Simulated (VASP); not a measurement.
# Li16HF16 (a cell with a defect) in VASP: notebook, part 2 of 2

VASP 6.6.1.

**3. Single point, HSE06**

POSCAR

```
Li16HF16
1.0
   -4.0280000000      4.0280000000      4.0280000000
    4.0280000000     -4.0280000000      4.0280000000
    4.0280000000      4.0280000000     -4.0280000000
H F Li
1 16 16
Direct
    0.5000000000      0.8750000000      0.1250000000
    0.5000000000      0.7738011442      0.2261988558
    0.5000000000     -0.0238011442      0.0238011442
    0.5000000000      0.2469547254      0.7530452746
    0.7456898995      0.4978449497      0.2478449497
    0.5000000000      0.5030452746      0.4969547254
    0.7533131308      0.7515673840      0.0015673840
    0.7456898995     -0.0021550503      0.7478449497
    0.0049211600      0.2552483021      0.2496728579
    0.7533131308      0.2517457468      0.5017457468
   -0.0049211600      0.4947516979      0.0003271421
   -0.0049211600      0.7503271421      0.7447516979
    0.2466868692     -0.0015673840      0.2484326160
    0.0049211600     -0.0003271421      0.5052483021
    0.2543101005      0.2521550503      0.0021550503
    0.2466868692      0.4982542532      0.7482542532
    0.2543101005      0.7521550503      0.5021550503
    0.0000000000      0.2479355090      0.7520644910
    0.0000000000      0.5020644910      0.4979355090
    0.0000000000      0.7479355090      0.2520644910
    0.2406882624     -0.0006551957      0.7413434581
    0.0000000000      0.0020644910     -0.0020644910
    0.2601127563      0.2550563781      0.5050563781
    0.2406882624      0.4913434581      0.2493448043
    0.5000000000      0.7407352819      0.7404724748
    0.1825556082      0.7162778041     -0.0337221959
    0.5000000000      0.0092647181      0.5095275252
    0.5000000000      0.2595275252      0.2592647181
    0.7398872437      0.4949436219      0.7449436219
    0.5000000000      0.4904724748     -0.0092647181
    0.7593117376      0.7506551957      0.5086565419
    0.8174443918      0.0337221959      0.2837221959
    0.7593117376      0.2586565419      0.0006551957
```

INCAR.step1

```
  PREC = Accurate
  ENCUT = 520
  EDIFF = 1E-5
  ISMEAR = -1
  SIGMA = 0.01
  LREAL = Auto
  LASPH = T
  NELM = 80
  ALGO = Normal
  ISIF = 2
  LWAVE = T
  LCHARG = F
  GGA = PE
  NELECT = 160.0
  NBANDS = 102
  LUSENCCL = F
```

INCAR.step2

```
  PREC = Accurate
  ENCUT = 520
  EDIFF = 1E-6
  ISMEAR = -1
  SIGMA = 0.01
  LREAL = Auto
  LASPH = T
  NELM = 80
  ALGO = Normal
  ISIF = 2
  LWAVE = F
  LCHARG = F
  GGA = PE
  LHFCALC = T
  HFSCREEN = 0.2079
  PRECFOCK = Fast
  ISTART = 1
  NELECT = 160.0
  NBANDS = 102
  LUSENCCL = F
```

KPOINTS

```
regular mesh
0
Gamma
  1 1 1
```

Potentials or basis: VASP PAW PBE potentials, release 64 (H, F, Li_sv).

The run is started by

```bash
> cat potpaw_PBE.64/H/POTCAR potpaw_PBE.64/F/POTCAR potpaw_PBE.64/Li_sv/POTCAR > POTCAR
> cp INCAR.step1 INCAR
> mpirun -np 1 vasp_gam > vasp.out
> cp INCAR.step2 INCAR
> mpirun -np 1 vasp_gam > vasp.out
```

Wall time 2.5 min (1 × NVIDIA H100 80GB with 1 thread of AMD EPYC 7R13 (Zen 3), shared host); peak memory 1.4 GiB.

Results (log left out):

* Free energy: -188.0303 eV
* Largest force: 0.346 eV/Å

Forces on the atoms (eV/Å):
```
H    0.000  0.000  0.000
F    0.000 -0.245  0.245
F    0.000  0.245 -0.245
F    0.000 -0.011  0.011
F    0.000  0.009  0.009
F    0.000  0.011 -0.011
F    0.005  0.002  0.002
F    0.000  0.009  0.009
F    0.000  0.006 -0.006
F   -0.005  0.002  0.002
F    0.000 -0.006  0.006
F    0.000  0.006 -0.006
F   -0.005 -0.002 -0.002
F    0.000 -0.006  0.006
F    0.000 -0.009 -0.009
F    0.005 -0.002 -0.002
F    0.000 -0.009 -0.009
Li   0.000  0.002 -0.002
Li   0.000 -0.002  0.002
Li   0.000  0.002 -0.002
Li   0.000 -0.021  0.005
Li   0.000 -0.002  0.002
Li   0.000  0.004  0.004
Li   0.000  0.005 -0.021
Li  -0.013 -0.007  0.007
Li   0.000 -0.016 -0.016
Li   0.013  0.007 -0.007
Li   0.013 -0.007  0.007
Li   0.000 -0.004 -0.004
Li  -0.013  0.007 -0.007
Li   0.000  0.021 -0.005
Li   0.000  0.016  0.016
Li   0.000 -0.005  0.021
```

Levels at points of the mesh, in eV from the Fermi level:
| k point | band 78 | band 79 | band 80 | band 81 | band 82 | band 83 |
| --- | --- | --- | --- | --- | --- | --- |
| (0.00, 0.00, 0.00) | -0.42 | -0.40 | -0.37 | 10.70 | 13.28 | 13.50 |

Caveat: the k points lie up to 1.10 Å⁻¹ apart; the cell carries a net charge on a neutralising background, which shifts energy and pressure; the cell is charged against a uniform background, so pressure and absolute levels hang on convention; the cutoff is under 1.25 times the usual one of these potentials, so pressure, stress and relaxed cells hold a basis-set (Pulay) error; the PAW data sets were made with another functional, which shifts forces and pressure a little.

**4. Relaxation of the atoms, r2SCAN**

POSCAR

```
Li16HF16
1.0
   -4.0280000000      4.0280000000      4.0280000000
    4.0280000000     -4.0280000000      4.0280000000
    4.0280000000      4.0280000000     -4.0280000000
H F Li
1 16 16
Direct
    0.5000000000      0.8750000000      0.1250000000
    0.5000000000      0.7587773900      0.2412226100
    0.5000000000     -0.0087773900      0.0087773900
    0.5000000000      0.2500000000      0.7500000000
    0.7500000000      0.5000000000      0.2500000000
    0.5000000000      0.5000000000      0.5000000000
    0.7500000000      0.7500000000      0.0000000000
    0.7500000000      0.0000000000      0.7500000000
    0.0000000000      0.2500000000      0.2500000000
    0.7500000000      0.2500000000      0.5000000000
    0.0000000000      0.5000000000      0.0000000000
    0.0000000000      0.7500000000      0.7500000000
    0.2500000000      0.0000000000      0.2500000000
    0.0000000000      0.0000000000      0.5000000000
    0.2500000000      0.2500000000      0.0000000000
    0.2500000000      0.5000000000      0.7500000000
    0.2500000000      0.7500000000      0.5000000000
    0.0000000000      0.2500000000      0.7500000000
    0.0000000000      0.5000000000      0.5000000000
    0.0000000000      0.7500000000      0.2500000000
    0.2500000000      0.0000000000      0.7500000000
    0.0000000000      0.0000000000      0.0000000000
    0.2500000000      0.2500000000      0.5000000000
    0.2500000000      0.5000000000      0.2500000000
    0.5000000000      0.7500000000      0.7500000000
    0.2500000000      0.7500000000      0.0000000000
    0.5000000000      0.0000000000      0.5000000000
    0.5000000000      0.2500000000      0.2500000000
    0.7500000000      0.5000000000      0.7500000000
    0.5000000000      0.5000000000      0.0000000000
    0.7500000000      0.7500000000      0.5000000000
    0.7500000000      0.0000000000      0.2500000000
    0.7500000000      0.2500000000      0.0000000000
```

INCAR.step1

```
PREC = Accurate ; ENCUT = 520
ISMEAR = -1 ; SIGMA = 0.01
LREAL = Auto ; LASPH = True
NELM = 60 ; NELECT = 160.0
GGA = PE ; ALGO = Normal
EDIFF = 1E-4 ; LWAVE = True
LCHARG = False ; KPAR = 2
NCORE = 2
```

INCAR.step2

```
PREC = Accurate ; ENCUT = 520
EDIFF = 1E-6 ; ISMEAR = -1
SIGMA = 0.01 ; LREAL = Auto
LASPH = True ; NELM = 60
ALGO = Normal ; ISIF = 2
LWAVE = False ; LCHARG = False
METAGGA = R2SCAN ; LMIXTAU = True
IBRION = 2 ; NSW = 60
EDIFFG = -0.03 ; NELECT = 160.0
ISTART = 1 ; KPAR = 2
NCORE = 2
```

KPOINTS

```
Automatic mesh
0
Gamma
  2 2 2
```

Potentials or basis: VASP PAW PBE potentials, release 64 (H, F, Li_sv).

The run is started by

```bash
> cat potpaw_PBE.64/H/POTCAR potpaw_PBE.64/F/POTCAR potpaw_PBE.64/Li_sv/POTCAR > POTCAR
> cp INCAR.step1 INCAR
> mpirun -np 4 vasp_std > vasp.out
> cp INCAR.step2 INCAR
> mpirun -np 4 vasp_std > vasp.out
```

OUTCAR:

```text
PREC = Accurate
   ENCUT = 520
   EDIFF = 1E-6
   ISMEAR = -1
   LREAL = Auto
   LASPH = True
   NELM = 60
   ISIF = 2
   METAGGA = R2SCAN
   IBRION = 2
   NSW = 60
   EDIFFG = -0.03
   NELECT = 160.0
   ISTART = 1

 ion  position               nearest neighbor table
   1  0.500  0.875  0.125-   2 1.32   3 1.32  26 1.42  32 1.42
   2  0.500  0.759  0.241-   1 1.32  26 1.94  32 1.94  30 2.02  27 2.02  31 2.09  24 2.09
   3  0.500  0.991  0.009-   1 1.32  26 1.94  32 1.94  28 2.02  25 2.02  21 2.09  33 2.09
   4  0.500  0.250  0.750-  21 2.01  23 2.01  27 2.01  29 2.01  30 2.01  33 2.01
   5  0.750  0.500  0.250-  19 2.01  20 2.01  28 2.01  30 2.01  31 2.01  33 2.01
   6  0.500  0.500  0.500-  23 2.01  24 2.01  25 2.01  28 2.01  29 2.01  31 2.01
   7  0.750  0.750  0.000-  20 2.01  22 2.01  25 2.01  29 2.01  30 2.01  32 2.01
   8  0.750  0.000  0.750-  18 2.01  22 2.01  25 2.01  27 2.01  31 2.01  33 2.01
   9  0.000  0.250  0.250-  19 2.01  22 2.01  23 2.01  24 2.01  32 2.01  33 2.01
[... 14 lines left out ...]
  24  0.250  0.500  0.250-   6 2.01   9 2.01  11 2.01  15 2.01  17 2.01   2 2.09
  25  0.500  0.750  0.750-   6 2.01   7 2.01   8 2.01  16 2.01  17 2.01   3 2.02
  26  0.250  0.750  0.000-   1 1.42   2 1.94   3 1.94  11 2.01  12 2.01  13 2.01  16 2.01
  27  0.500  0.000  0.500-   4 2.01   8 2.01  10 2.01  13 2.01  17 2.01   2 2.02
  28  0.500  0.250  0.250-   5 2.01   6 2.01  10 2.01  13 2.01  15 2.01   3 2.02
  29  0.750  0.500  0.750-   4 2.01   6 2.01   7 2.01  10 2.01  11 2.01  12 2.01
  30  0.500  0.500  0.000-   4 2.01   5 2.01   7 2.01  15 2.01  16 2.01   2 2.02
  31  0.750  0.750  0.500-   5 2.01   6 2.01   8 2.01  12 2.01  14 2.01   2 2.09
  32  0.750  0.000  0.250-   1 1.42   2 1.94   3 1.94   7 2.01   9 2.01  10 2.01  14 2.01
[... 432 lines left out ...]

 number of electron     160.0000060 magnetization

------------------------ aborting loop because EDIFF is reached ----------------------------------------
[... 129 lines left out ...]
--------------------------------------- Ionic step       15  -------------------------------------------

 number of electron     160.0000060 magnetization

 Free energy of the ion-electron system (eV)
  ---------------------------------------------------
  ext. energy  EPLUGINS =         0.00000000
  ---------------------------------------------------
  free energy    TOTEN  =      -195.02244404 eV

  energy without entropy =     -195.02244404  energy(sigma->0) =     -195.02244404

 E-fermi :  -1.2200     XC(G=0): -10.5213

 val. band max:       -1.5187020210   @ k =  -0.0000   0.5000   0.5000
 cond. band min:       8.2881825611   @ k =   0.0000   0.0000   0.0000
 fundamental gap:      9.8068845821
 Fermi energy:        -1.2199895993

 k-point     1 :       0.0000    0.0000    0.0000
  band No.  band energies     occupation
      1     -43.7610      2.00000
      2     -43.7570      2.00000
      3     -43.5623      2.00000
      4     -43.5507      2.00000
      5     -43.5433      2.00000
      6     -43.5393      2.00000
[... 464 lines left out ...]
     91      14.0044      0.00000
     92      14.1851      0.00000
 [bands above 92 left out]

------------------------ aborting loop because EDIFF is reached ----------------------------------------

  FORCE on cell =-STRESS in cart. coord.  units (eV):
  Direction    XX          YY          ZZ          XY          YZ          ZX
  --------------------------------------------------------------------------------------
  -------------------------------------------------------------------------------------
  Total       -9.5841964     -7.4072667     -7.4072667      0.0000000      2.7470063     -0.0000000
  in kB      -58.7405368    -45.3983622    -45.3983622      0.0000000     16.8361143     -0.0000000
  external PRESSURE =     -49.8457538 kB  Pullay stress =       0.0000000 kB
[... 48 lines left out ...]
  FREE ENERGIE OF THE ION-ELECTRON SYSTEM (eV)
  ---------------------------------------------------
  free  energy   TOTEN  =      -195.0224440404 eV

  energy  without entropy=     -195.0224440404  energy(sigma->0) =     -195.02244404

 reached required accuracy - stopping structural energy minimisation
```

OUTCAR.step1:

```text
PREC = Accurate
   ENCUT = 520
   ISMEAR = -1
   LREAL = Auto
   LASPH = True
[... 775 lines left out ...]
     -0.00000      2.01400      4.02800        -0.000000     -0.218421     -0.218421
      2.01400      2.01400      2.01400        -0.000000     -0.248408      0.248408
[... 25 lines left out ...]
     -2.01400      4.02800      2.01400        -0.000000      2.696017      2.696017
     -2.01400      2.01400      4.02800        -0.000000      0.038661      0.726101
 -----------------------------------------------------------------------------------
    total drift:                               -0.000000     -0.000000      0.000000

  FREE ENERGIE OF THE ION-ELECTRON SYSTEM (eV)
  ---------------------------------------------------
  free  energy   TOTEN  =      -156.8773054255 eV

  energy  without entropy=     -156.8773054255  energy(sigma->0) =     -156.87730543
```

It took 52 min on 4 MPI ranks of Intel Xeon Platinum 8259CL at 2.50GHz (Skylake/Cascade Lake), shared host; peak memory 0.35 GiB.

What came out:

```yaml
Free_energy: -195.0224 eV
Energy_gained_by_relaxing: 66.1 meV/atom
Ionic_steps: 15
Largest_force_after_relaxing: 0.012 eV/Å
```

Forces in eV/Å, atoms in the order of the input:
```
H    0.000  0.000  0.000
F    0.000 -0.003  0.003
F    0.000  0.003 -0.003
F    0.000 -0.002  0.002
F    0.000 -0.002 -0.002
F    0.000  0.002 -0.002
F    0.010 -0.002 -0.002
F    0.000 -0.002 -0.002
F    0.000 -0.005  0.010
F   -0.010 -0.002 -0.002
F    0.000  0.005 -0.010
F    0.000 -0.010  0.005
F   -0.010  0.002  0.002
F    0.000  0.010 -0.005
F    0.000  0.002  0.002
F    0.010  0.002  0.002
F    0.000  0.002  0.002
Li   0.000  0.004 -0.004
Li   0.000 -0.004  0.004
Li   0.000  0.004 -0.004
Li   0.000 -0.003 -0.005
Li   0.000 -0.004  0.004
Li   0.000  0.002  0.002
Li   0.000 -0.005 -0.003
Li   0.000  0.005 -0.005
Li   0.000  0.004  0.004
Li   0.000 -0.005  0.005
Li   0.000  0.005 -0.005
Li   0.000 -0.002 -0.002
Li   0.000 -0.005  0.005
Li   0.000  0.003  0.005
Li   0.000 -0.004 -0.004
Li   0.000  0.005  0.003
```

The path:
```tsv
step	energy change (eV)	largest force (eV/Å)	pressure (GPa)
1	0.0000	3.9475	-6.47
2	-1.8304	1.4353	-5.45
3	-1.9925	1.1077	-4.65
4	-1.9940	0.9117	-4.74
5	-2.1147	0.2521	-5.25
6	-2.1233	0.5473	-5.37
7	-2.1663	0.1526	-5.09
8	-2.1712	0.1288	-5.00
9	-2.1719	0.1184	-4.96
10	-2.1801	0.0645	-5.01
11	-2.1809	0.0521	-5.02
12	-2.1810	0.0517	-5.02
13	-2.1821	0.0328	-4.99
14	-2.1822	0.0309	-5.00
15	-2.1825	0.0115	-4.98
```

Final structure:
```
H F Li
1.0
    -4.02800    4.02800    4.02800
     4.02800   -4.02800    4.02800
     4.02800    4.02800   -4.02800
H F Li
1 16 16
Direct
  0.50000 0.87500 0.12500
  0.50000 0.77415 0.22585
  0.50000 0.97585 0.02415
  0.50000 0.24739 0.75261
  0.74623 0.49811 0.24811
  0.50000 0.50261 0.49739
  0.75342 0.75201 0.00201
  0.74623 0.99811 0.74811
  0.00499 0.25474 0.25025
  0.75342 0.25142 0.50142
  0.99501 0.49526 0.99975
  0.99501 0.74975 0.74526
  0.24658 0.99799 0.24799
  0.00499 0.00025 0.50474
  0.25377 0.25189 0.00189
  0.24658 0.49858 0.74858
  0.25377 0.75189 0.50189
  0.00000 0.24871 0.75129
  0.00000 0.50129 0.49871
  0.00000 0.74871 0.25129
  0.24041 0.99998 0.74043
  0.00000 0.00129 0.99871
  0.25763 0.25382 0.50382
  0.24041 0.49043 0.24998
  0.50000 0.74069 0.74038
  0.18438 0.71719 0.96719
  0.50000 0.00931 0.50962
  0.50000 0.25962 0.25931
  0.74237 0.49618 0.74618
  0.50000 0.49038 0.99069
  0.75960 0.75002 0.50957
  0.81562 0.03281 0.28281
  0.75960 0.25957 0.00002
```

Levels at points of the mesh, in eV from the Fermi level:
```tsv
k point	band 76	band 77	band 78	band 79	band 80	band 81	band 82	band 83	band 84	band 85
(0.00, 0.00, 0.00)	-0.38	-0.38	-0.36	-0.35	-0.33	9.51	11.98	12.19	12.78	12.79
(0.50, 0.00, 0.00)	-0.63	-0.53	-0.49	-0.39	-0.32	10.02	11.13	11.86	12.02	12.03
(0.00, 0.50, 0.00)	-0.61	-0.60	-0.59	-0.39	-0.34	10.18	10.94	11.80	11.85	12.09
(0.00, 0.50, 0.50)	-0.63	-0.50	-0.49	-0.35	-0.30	10.38	10.79	11.41	12.05	12.13
(0.50, 0.50, 0.50)	-0.61	-0.59	-0.53	-0.37	-0.36	10.49	11.29	11.51	11.65	11.94
```

Caveat: the k points lie up to 0.55 Å⁻¹ apart; the cell carries a net charge on a neutralising background, which shifts energy and pressure; the cell is charged against a uniform background, so pressure and absolute levels hang on convention; the cutoff is under 1.25 times the usual one of these potentials, so pressure, stress and relaxed cells hold a basis-set (Pulay) error; the PAW data sets were made with another functional, which shifts forces and pressure a little.
